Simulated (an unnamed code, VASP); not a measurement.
**CuI (Marshite): VASP beside the unnamed code**

Aim: how closely do two programs agree when they are given the same cell, functional and k mesh? The cell is taken from a series of VASP runs on this material, whose earlier steps may have relaxed, scaled or displaced it; both programs get it as it stands.

Calculated with the unnamed code; plane waves, with VASP 6.6.1 beside it; relaxation of cell and atoms at PBEsol with D3(BJ) and relaxation of cell and atoms at r2SCAN with rVV10.

## Step 1: Set-up

The structure is cubic, space group F-43m (No. 216). The conventional cell has a = 5.863 Å, b = 5.863 Å, c = 5.863 Å, α = 90.00°, β = 90.00°, γ = 90.00°. Nearest to I lie 4 Cu at 2.54 Å. Nearest to Cu lie 4 I at 2.54 Å. Farther neighbours and most contacts between anions are not listed.

Coordinates:

```cif
data_structure
_symmetry_space_group_name_H-M 'P 1'
_symmetry_Int_Tables_number 1
_cell_length_a 4.1460
_cell_length_b 4.1460
_cell_length_c 4.1460
_cell_angle_alpha 60.000
_cell_angle_beta 60.000
_cell_angle_gamma 60.000
_cell_volume 50.39
loop_
_atom_site_label
_atom_site_type_symbol
_atom_site_fract_x
_atom_site_fract_y
_atom_site_fract_z
_atom_site_occupancy
I1 I 0.00000 0.00000 0.00000 1
Cu2 Cu 0.75000 0.75000 0.75000 1
```

## Step 2: unnamed code: relaxation of cell and atoms, PBEsol with D3(BJ)

The unnamed code runs on its default PAW (the set named soft_2) files.

The relaxed volume is the usual yardstick between codes: its relative difference is about their pressure difference at one cell divided by the bulk modulus.

File input.yaml:

```yaml
crystal:
  lattice:
    - [0.0, 2.9316378441, 2.9316378441]
    - [2.9316378441, 0.0, 2.9316378441]
    - [2.9316378441, 2.9316378441, 0.0]
  atoms:
    - { symbol: I, position: [0.0, 0.0, 0.0] }
    - { symbol: Cu, position: [0.75, 0.75, 0.75] }
hamiltonian:
  xc: pbesol
  pseudopotentials: { kind: paw }
  dispersion: d3bj
kpoints:
  mp_grid: { grid: [6, 6, 6] }
scf:
  occupations: { method: gaussian, width: 0.03 }
relax:
  f_tol: 0.01
  max_steps: 60
  cell: { stress_tol: 0.05 }
output:
  forces: true
  stress: true
  write_density: true
  write_potential: true
  elf: true
  volumetric_format: npy
```

Started as:

```bash
dft run input.yaml --threads 4 --pin off --max-ram 9216MiB --backend cpu --events-out ev --progress --plain --runs-dir out
```

Numbers of over 12 decimals in the logs are rounded to 6 here.

The log of the run:

```text
Engine: dft, aarch64-unknown-linux-gnu
Pseudopotentials: kind: paw
Pseudopotential: I, paw, valence charge 17, recommended cutoff 420 eV (normal), I.paw
Pseudopotential: Cu, paw, valence charge 19, recommended cutoff 420 eV (normal), Cu.paw
Functional definition: PBEsol
  exchange = pbesol_x
  correlation = pbesol_c
Crystal: 2 atoms, lattice volume = 50.392 Å³
Basis set: ecut = 420 eV, 941 PW (Γ), exchange–correlation on 60×60×60 points (8 copies of the dense FFT grid, shifted against one another)
Bands: 22, of which v1, the nominal top of the filled ones, is band 18 counted from 1 (17 counted from 0)
Symmetry: 24 space group operations
Space group: F-43m (ITA 216), of the structure as read, at distance tolerance 3.7e-5 Å
k-points: 16 of 216 (time reversal used)
Non-local potential: I, projectors of the file, l = 0: 2, l = 1: 2, l = 2: 2, l = 3: 2
Non-local potential: Cu, projectors of the file, l = 0: 3, l = 1: 2, l = 2: 3, l = 3: 1
PAW form: soft (Blöchl's): semilocal exchange-correlation on the pseudo side does not see the compensation charge
PAW frozen core: I, regenerated for the run's functional, and the local potential with it (the file was generated under x = pbe(κ = 0.804, μ = 0.219515), c = pbe(β = 0.066725))
PAW frozen core: Cu, regenerated for the run's functional, and the local potential with it (the file was generated under x = pbe(κ = 0.804, μ = 0.219515), c = pbe(β = 0.066725))
PAW one-centre angular grid: I, 590 points (default); XC on 64 Gauss nodes
PAW one-centre angular grid: Cu, 590 points (default); XC on 64 Gauss nodes
Initial density: superposition of atomic densities (neutral atoms: chi_scale 0, normalization atom), corrected by the library's trained network
Initial wavefunctions: pseudopotential atomic-orbital guess
Functional: x = pbesol(κ = 0.804, μ = 0.123457), c = pbesol(β = 0.046)
SCF iter   1: F=—  HF=-14021.985628 eV  |F-HF|=—  |Δ(HF+E_count)|=         —  Δρ=9.25e-3  dr2=2.50e-2  ethr=1.77e-3  ⟨swp⟩=6.1  Hψ=1725  notcnv=0
preconditioner: auto → none  [insulator: Δε(μ)=1.198 eV  Ē_g=9.363 eV  σ=0.030 eV  W_gap=1.00  n_scr=14 (ndim 8)  ℏωp=22.2 eV  f_vac=0.149  D(μ)=0.00/eV (n_scr^D=0)  ε∞_Penn≈6.6]
SCF iter   2: F=—  HF=-14021.991000 eV  |F-HF|=—  |Δ(HF+E_count)|=   5.37e-3  Δρ=1.22e-2  dr2=4.83e-2  ethr=6.95e-5  ⟨swp⟩=2.6  Hψ=844  notcnv=0
SCF iter   3: F=—  HF=-14021.978977 eV  |F-HF|=—  |Δ(HF+E_count)|=   1.20e-2  Δρ=1.73e-3  dr2=8.08e-4  ethr=6.95e-5  ⟨swp⟩=2.1  Hψ=672  notcnv=0
SCF iter   4: F=—  HF=-14021.978917 eV  |F-HF|=—  |Δ(HF+E_count)|=   5.95e-5  Δρ=3.61e-4  dr2=3.28e-5  ethr=2.24e-6  ⟨swp⟩=2.0  Hψ=536  notcnv=0
SCF iter   5: F=—  HF=-14021.978933 eV  |F-HF|=—  |Δ(HF+E_count)|=   1.57e-5  Δρ=4.14e-5  dr2=4.79e-7  ethr=9.11e-8  ⟨swp⟩=2.1  Hψ=450  notcnv=0
SCF iter   6: F=-14021.978932 eV  HF=-14021.978932 eV  |F-HF|=2.20e-9  |Δ(HF+E_count)|=   2.90e-7  Δρ=6.91e-6  dr2=2.85e-8  ethr=2.78e-10  ⟨swp⟩=9.2  Hψ=2397  notcnv=0
SCF 1 converged in 6 iterations: F = -14021.978932 eV  dr2 = 2.85e-8
  Residual-converged pass: ⟨swp⟩=1.0  Hψ=416  notcnv=0  max |occ|·‖R‖ = 6.9e-9 eV (tolerance 1.0e-8 eV)  dr2=2.85e-8  dr2_onsite=2.90e-8  max |Δocc| = 3.3e-210
  greatest PAW one-centre occupation: 1.000 electrons in one spin orbital (limit 2), on the Cu atom at site 1 (counted from 0), in its partial waves of l = 0
relax step   1: F+E_penalty+E_count = -14021.97893241 eV  Δ(F+E_penalty+E_count) = +0.000e0 eV  max|allowed force component| = 5.782e-17 eV/Å  Δτ_max = 0.0000 Å  P = -0.061 GPa  Ω = 50.392 Å³  (6 SCF iters, dr2 threshold 1.00e-7 eV, accepted)
[...]
relax step   2: F+E_penalty+E_count = -14021.97895883 eV  Δ(F+E_penalty+E_count) = -2.642e-5 eV  max|allowed force component| = 1.041e-17 eV/Å  Δτ_max = 0.0000 Å  P = -0.004 GPa  Ω = 50.340 Å³  energy of the carried Pulay correction = +1.601e-5 eV  (5 SCF iters, dr2 threshold 9.22e-9 eV, accepted)
[...]
relax step   3: F+E_penalty+E_count = -14021.97895883 eV  Δ(F+E_penalty+E_count) = -3.947e-10 eV  max|allowed force component| = 1.012e-17 eV/Å  Δτ_max = 0.0000 Å  P = -0.004 GPa  Ω = 50.340 Å³  stress off target by 4.04e-3 GPa  SCF on the basis re-selected at this cell (its energy is not comparable with the rows above)  (4 SCF iters)
basis re-selected at this cell: Δ(F+E_penalty+E_count) = -3.947e-10 eV, ΔP = -0.000 GPa vs the last step (what re-selecting the basis moved, of the pressure what is left beyond the Pulay correction that the steps carried, after the strain that the cell walked since its last selection, with what the two solves' SCF thresholds leave and, on support functions, any second-order correction that the steps lacked; it is no  [...]
SCF converged after 4 iterations
Free energy (F): -14021.978959 eV
Harris-Foulkes:  -14021.978959 eV  (|F-HF|=3.64e-12)
Internal energy: -14021.978959 eV  (E = F + TS)
E sigma→0 (E₀):  -14021.978959 eV
Fermi energy:    10.203396 eV
--- Per-component energies (eV) ---
  E_band       = -828.931504
  E_kinetic    = 491.545452
  E_local      = -7378.889784  (includes V_loc(G=0)·N_el)
  E_nonlocal   = 315.695137
  E_hartree    = 3436.182277
  E_xc         = -214.874080
  E_vxc        = -242.186195  (∫ρ·V_xc dr)
  E_paw        = -6374.447329  (= ΣΔE_a)
  E_vpaw       = -887.461247  (= ΣTr[D̂ρ^β])
  E_aug_tail   = 0.000295  (compensation charges beyond the density's cutoff)
  E_ewald      = -4297.103055
  E_disp       = -0.706215  (pairwise vdW)
  E_core_change = 0.618344  (= ΣΔE_core)
  E_smearing   = -0.000000  (= −TS)
  E_closure    = 0.000000  (closes the sum)
  Σ components = -14021.978959   (vs F -14021.978959, Δ=0.00e0)
--- Forces (eV/Å), atoms counted from 1 ---
  atom   1  I      0.00000000     0.00000000     0.00000000
  atom   2  Cu     0.00000000     0.00000000     0.00000000
  max |Σ_I F_I| component: 6.13e-17 eV/Å
--- Stress (GPa, compression-positive) ---
       -0.004042      -0.000000      -0.000000
       -0.000000      -0.004042      -0.000000
       -0.000000       0.000000      -0.004042
  P = ⅓ Tr σ = -0.0040 GPa (-0.040 kbar)
--- Band table (eV; the first three rows and the last of 16) ---
  k-point 0: bands = [... 14 lower, 7.2265, 9.5590, 9.5590, 9.5590, 10.8470, 14.2788, 14.2788, 14.2788]
  k-point 1: bands = [... 14 lower, 7.2146, 8.4757, 9.3097, 9.3097, 11.7888, 14.4068, 14.6800, 14.6800]
  k-point 2: bands = [... 14 lower, 7.2268, 7.5915, 8.8749, 8.8749, 11.8210, 14.9463, 14.9463, 16.2043]
  k-point 15: bands = [... 14 lower, 7.1734, 7.3252, 7.5637, 7.8948, 13.2267, 13.5552, 16.7900, 16.8629]
--- Relaxed structure (2 steps of the walk, 2 accepted, 1 SCFs on fresh bases) ---
  F+E_penalty+E_count = -14021.97895883 eV   max|allowed force component| = 1.012e-17 eV/Å   (the final SCF, on the basis selected at the relaxed cell)
  cell:  # Å, volume = 50.3403 Å³
    - [0, 2.930637, 2.930637]
    - [2.930637, 0, 2.930637]
    - [2.930637, 2.930637, 0]
  atoms:
    - { symbol: I, position: [0, 0, 0] }
    - { symbol: Cu, position: [0.750000, 0.750000, 0.750000] }
```

Run time: 1.7 s. Hardware: 4 threads of Arm Neoverse V2, shared host; peak memory 0.37 GiB; 5.2 s of CPU time.

## Step 3: VASP: relaxation of cell and atoms, PBEsol with D3(BJ)

The same cell, functional, mesh and smearing now go to VASP, with its own data sets and cutoff.

Lines of VASP's logs that name or quote its potential files are left out.

File INCAR:

```
SYSTEM = CuI
PREC = Accurate
ENCUT = 450
EDIFF = 1E-07
NELM = 100
ISMEAR = 0
SIGMA = 0.03
LREAL = .FALSE.
ALGO = Normal
GGA = PS
IVDW = 12
NBANDS = 15
LORBIT = 11
LWAVE = .FALSE.
LCHARG = .FALSE.
KPAR = 2
IBRION = 2
NSW = 50
ISIF = 3
EDIFFG = -0.002
```

File POSCAR:

```
CuI
1.0
    0.0000000000      2.9316378441      2.9316378441
    2.9316378441      0.0000000000      2.9316378441
    2.9316378441      2.9316378441      0.0000000000
I Cu
1 1
Direct
    0.0000000000      0.0000000000      0.0000000000
    0.7500000000      0.7500000000      0.7500000000
```

File KPOINTS:

```
Automatic mesh
0
Gamma
6 6 6
0 0 0
```

The projector-augmented-wave data sets are I and Cu (PBE family, release 64).

Started as:

```bash
mpirun -np 2 vasp_std
```

The log of the run:

```text
[banner, memory and clock lines left out]
running    2 mpi-ranks, on    1 nodes
 distrk:  each k-point on    1 cores,    2 groups
 distr:  one band on    1 cores,    1 groups

 POSCAR found type information on POSCAR I Cu
 POSCAR found :  2 types and       2 ions
|                                                                             |
|               ----> ADVICE to this user running VASP <----                  |
|                                                                             |
|     You enforced a specific xc type in the INCAR file but a different       |
|     [... a line on the potential file left out ...]
|     I HOPE YOU KNOW WHAT YOU ARE DOING!                                     |
|                                                                             |

 LDA part: xc-table for (Slater+PW92), standard interpolation
 POSCAR, INCAR and KPOINTS ok, starting setup
 FFT: planning ... GRIDC
 FFT: planning ... GRID_SOFT
 FFT: planning ... GRID
 WAVECAR not read
 entering main loop
       N       E                     dE             d eps       ncg     rms          rms(c)
DAV:   1     0.899242078351E+02    0.89924E+02   -0.69027E+03   480   0.114E+03
DAV:   2    -0.625170048791E+00   -0.90549E+02   -0.82802E+02   508   0.229E+02
DAV:   3    -0.651130958122E+01   -0.58861E+01   -0.58027E+01   620   0.625E+01
DAV:   4    -0.666923018267E+01   -0.15792E+00   -0.15785E+00   572   0.985E+00
DAV:   5    -0.667722714471E+01   -0.79970E-02   -0.79967E-02   734   0.252E+00    0.662E+00
DAV:   6    -0.657495944962E+01    0.10227E+00   -0.48477E+00   487   0.632E+01    0.431E+00
DAV:   7    -0.630450722688E+01    0.27045E+00   -0.11281E+00   543   0.385E+01    0.189E+00
DAV:   8    -0.630575320512E+01   -0.12460E-02   -0.74148E-02   750   0.514E+00    0.681E-01
DAV:   9    -0.630058949458E+01    0.51637E-02   -0.18238E-02   586   0.407E+00    0.252E-01
DAV:  10    -0.630070345784E+01   -0.11396E-03   -0.89171E-04   628   0.247E-01    0.203E-01
DAV:  11    -0.630061013631E+01    0.93322E-04   -0.30382E-04   644   0.577E-01    0.496E-02
DAV:  12    -0.630061875600E+01   -0.86197E-05   -0.12513E-04   769   0.217E-01    0.462E-02
DAV:  13    -0.630061940171E+01   -0.64571E-06   -0.53832E-06   592   0.165E-02    0.444E-02
DAV:  14    -0.630061984830E+01   -0.44658E-06   -0.79467E-07   620   0.123E-02    0.742E-03
DAV:  15    -0.630061929284E+01    0.55546E-06   -0.15801E-06   683   0.394E-02    0.199E-02
DAV:  16    -0.630061890887E+01    0.38397E-06   -0.65202E-07   769   0.178E-02    0.104E-02
DAV:  17    -0.630061866880E+01    0.24007E-06   -0.13647E-07   340   0.122E-02    0.219E-03
DAV:  18    -0.630061870353E+01   -0.34737E-07   -0.46486E-08   317   0.162E-03
   1 F= -.70059250E+01 E0= -.70059250E+01  d E =-.700592E+01
 curvature:   0.00 expect dE= 0.000E+00 dE for cont linesearch  0.000E+00
 trial: gam= 0.00000 g(F)=  0.492E-46 g(S)=  0.676E-04 ort = 0.000E+00 (trialstep = 0.100E+01)
 search vector abs. value=  0.676E-04
 bond charge predicted
       N       E                     dE             d eps       ncg     rms          rms(c)
DAV:   1    -0.630047431491E+01    0.14435E-03   -0.19741E-02   480   0.332E+00    0.292E-01
DAV:   2    -0.629971620363E+01    0.75811E-03   -0.11698E-02   480   0.344E+00    0.130E-01
DAV:   3    -0.629915153701E+01    0.56467E-03   -0.24183E-03   480   0.169E+00    0.510E-02
DAV:   4    -0.629910728960E+01    0.44247E-04   -0.14124E-04   572   0.104E-01    0.182E-02
DAV:   5    -0.629910512277E+01    0.21668E-05   -0.52892E-06   677   0.534E-02    0.163E-02
DAV:   6    -0.629910404712E+01    0.10756E-05   -0.10796E-06   748   0.117E-02    0.691E-03
DAV:   7    -0.629910371479E+01    0.33234E-06   -0.44146E-07   668   0.257E-02    0.137E-03
DAV:   8    -0.629910371795E+01   -0.31584E-08   -0.17800E-07   388   0.270E-03
   2 F= -.70059445E+01 E0= -.70059445E+01  d E =-.195352E-04
 trial-energy change:   -0.000020  1 .order   -0.000022   -0.000068    0.000023
 step:   0.7083(harm=  0.7453)  dis= 0.00000  next Energy=    -7.005948 (dE=-0.230E-04)
 bond charge predicted
       N       E                     dE             d eps       ncg     rms          rms(c)
DAV:   1    -0.629967198935E+01   -0.56827E-03   -0.16839E-03   480   0.971E-01    0.846E-02
DAV:   2    -0.629960552567E+01    0.66464E-04   -0.97313E-04   480   0.100E+00    0.371E-02
DAV:   3    -0.629955948220E+01    0.46043E-04   -0.20044E-04   480   0.482E-01    0.151E-02
DAV:   4    -0.629955554394E+01    0.39383E-05   -0.12360E-05   610   0.342E-02    0.534E-03
DAV:   5    -0.629955532783E+01    0.21611E-06   -0.36328E-07   630   0.132E-02    0.470E-03
DAV:   6    -0.629955519609E+01    0.13174E-06   -0.54926E-08   268   0.479E-03    0.148E-03
DAV:   7    -0.629955517600E+01    0.20093E-07   -0.44182E-08   240   0.509E-03
   3 F= -.70059479E+01 E0= -.70059479E+01  d E =-.228848E-04
 curvature:  -0.36 expect dE=-0.264E-08 dE for cont linesearch -0.264E-08
 trial: gam= 0.00000 g(F)=  0.310E-46 g(S)=  0.724E-08 ort =-0.700E-06 (trialstep = 0.942E+00)
 search vector abs. value=  0.734E-08
 reached required accuracy - stopping structural energy minimisation
```

Parts of OUTCAR (step 3):

```text
ion  position               nearest neighbor table
   1  0.000  0.000  0.000-   2 2.54   2 2.54   2 2.54   2 2.54
   2  0.750  0.750  0.750-   1 2.54   1 2.54   1 2.54   1 2.54

  LATTYP: Found a face centered cubic cell.
 ALAT       =     5.8632756882

 Subroutine GETGRP returns: Found 24 space group operations
 (whereof 24 operations were pure point group operations)

The static configuration has the point symmetry T_d .

 Found     16 irreducible k-points:

   k-points           NKPTS =     16   k-points in BZ     NKDIM =     16   number of bands    NBANDS=     15

   dimension x,y,z NGX =    30 NGY =   30 NGZ =   30
   dimension x,y,z NGXF=    60 NGYF=   60 NGZF=   60

   ENCUT  =  450.0 eV  33.07 Ry    5.75 a.u.   7.17  7.17  7.17*2*pi/ulx,y,z

   NELECT =      18.0000    total number of electrons

 k-points in reciprocal lattice and weights: Automatic mesh
   0.00000000  0.00000000  0.00000000       0.005
   0.16666667  0.00000000  0.00000000       0.037
   0.33333333  0.00000000  0.00000000       0.037
   0.50000000  0.00000000  0.00000000       0.019
   0.16666667  0.16666667  0.00000000       0.028
   0.33333333  0.16666667  0.00000000       0.111
   0.50000000  0.16666667  0.00000000       0.111
  -0.33333333  0.16666667  0.00000000       0.111
  -0.16666667  0.16666667  0.00000000       0.056
[...]
-0.33333333  0.33333333  0.16666667       0.111
  -0.33333333  0.50000000  0.16666667       0.056

 Edisp (eV)   -0.70684

 average (electrostatic) potential at core
       1 -91.3273       2 -65.0065

 E-fermi :   5.5968

 k-point     1 :       0.0000    0.0000    0.0000
  band No.  band energies     occupation
    ...
      5       3.1112      2.00000
      6       3.1112      2.00000
      7       5.4503      2.00000
      8       5.4503      2.00000
      9       5.4503      2.00000
     10       6.7643      0.00000
     11      10.1569      0.00000
     12      10.1569      0.00000
     13      10.1569      0.00000
     14      13.6194      0.00000
    ...

 k-point     2 :       0.1667    0.0000    0.0000
  band No.  band energies     occupation
    ...
      5       3.0992      2.00000
      6       3.0992      2.00000
      7       4.3644      2.00000
      8       5.2009      2.00000
      9       5.2009      2.00000
     10       7.7029      0.00000
     11      10.2961      0.00000
     12      10.5561      0.00000
     13      10.5561      0.00000
     14      14.2072      0.00000
    ...

 k-point     3 :       0.3333    0.0000    0.0000
  band No.  band energies     occupation
    ...
      5       3.1111      2.00000
      6       3.1111      2.00000
      7       3.4767      2.00000
      8       4.7662      2.00000
      9       4.7662      2.00000
     10       7.7284      0.00000
     11      10.8172      0.00000
     12      10.8172      0.00000
     13      12.1056      0.00000
     14      14.0190      0.00000
    ...

 Edisp (eV)   -0.70639

  Total       0.00032     0.00032     0.00032    -0.00000     0.00000     0.00000
  in kB       0.01007     0.01007     0.01007    -0.00000     0.00000     0.00000
  external pressure =        0.01 kB  Pullay stress =        0.00 kB

  energy-cutoff  :      450.00
  volume of cell :       50.31
      direct lattice vectors                 reciprocal lattice vectors
     0.000000000  2.930107235  2.930107235    -0.170642219  0.170642219  0.170642219
     2.930107235 -0.000000000  2.930107235     0.170642219 -0.170642219  0.170642219
     2.930107235  2.930107235  0.000000000     0.170642219  0.170642219 -0.170642219

 POSITION                                       TOTAL-FORCE (eV/Angst)
 -----------------------------------------------------------------------------------
      0.00000      0.00000      0.00000        -0.000000     -0.000000      0.000000
      4.39516      4.39516      4.39516         0.000000      0.000000     -0.000000
 -----------------------------------------------------------------------------------
    total drift:                               -0.000001     -0.000001     -0.000001

  FREE ENERGIE OF THE ION-ELECTRON SYSTEM (eV)
  ---------------------------------------------------
  free  energy   TOTEN  =        -7.0059478667 eV

  energy  without entropy=       -7.0059478667  energy(sigma->0) =       -7.00594787

 reached required accuracy - stopping structural energy minimisation

 total charge
# of ion       s       p       d       tot
------------------------------------------
    1        1.488   2.773   0.071   4.331
    2        0.367   0.331   9.320  10.017
--------------------------------------------------
tot          1.854   3.103   9.390  14.348

[... 3 further parts left out ...]
```

CONTCAR:

```
CuI
   1.00000000000000
     0.0000000000000000    2.9301072348635930    2.9301072348635930
     2.9301072348635930   -0.0000000000000000    2.9301072348635930
     2.9301072348635930    2.9301072348635930    0.0000000000000000
  I               Cu
     1     1
Direct
     0.0000000000000000    0.0000000000000000    0.0000000000000000
     0.7500000000000000    0.7500000000000000    0.7500000000000000
```

The run keeps the 24 symmetry operations of its start, so it cannot find a distortion of lower symmetry.

## Step 4: Differences

Known differences besides the potentials themselves: both relaxations stop at a tolerance, which leaves soft axes loose, and VASP keeps its plane-wave basis; the data sets hold 36 valence electrons in the unnamed code (default PAW (the set named soft_2) files) and 18 in VASP; the cutoff is 420 eV in the unnamed code and 450 eV in VASP; the unnamed code makes its cores anew for this functional, VASP keeps those of its PBE data sets; VASP leaves aspherical gradient terms in its spheres out (LASPH is not set), the unnamed code keeps them; the unnamed code adds a Pulay correction to the stress that steers its cell, VASP none. Total energies have different zeros and are not compared.

Compared:

```csv
quantity,unnamed code,VASP,difference
volume (Å³),50.34,50.31,+0.05 %
"edge a after relaxation, in the typed setting (Å)",4.144,4.144,+0.02 %
```

The walks stopped with 0.00 GPa left in the unnamed code and 0.00 GPa in VASP; each walk ends within a tolerance, so the volume difference is uncertain by about these residues over the bulk modulus, most in soft cells.

(Part 1 of 2 ends here.)

[Lines on the potential files, build, host, timing and source positions are cut from VASP's logs without a mark.]

[Logs are printed without paths, hosts, clocks, repeated set-up lines and the standing remarks that a program may print on its own settings, such as how far it seeks lower states.]

[Hosts, paths, dates, database ids (printed as entryN), source tags and the programs' standing remarks are cut or masked in the printed files.]
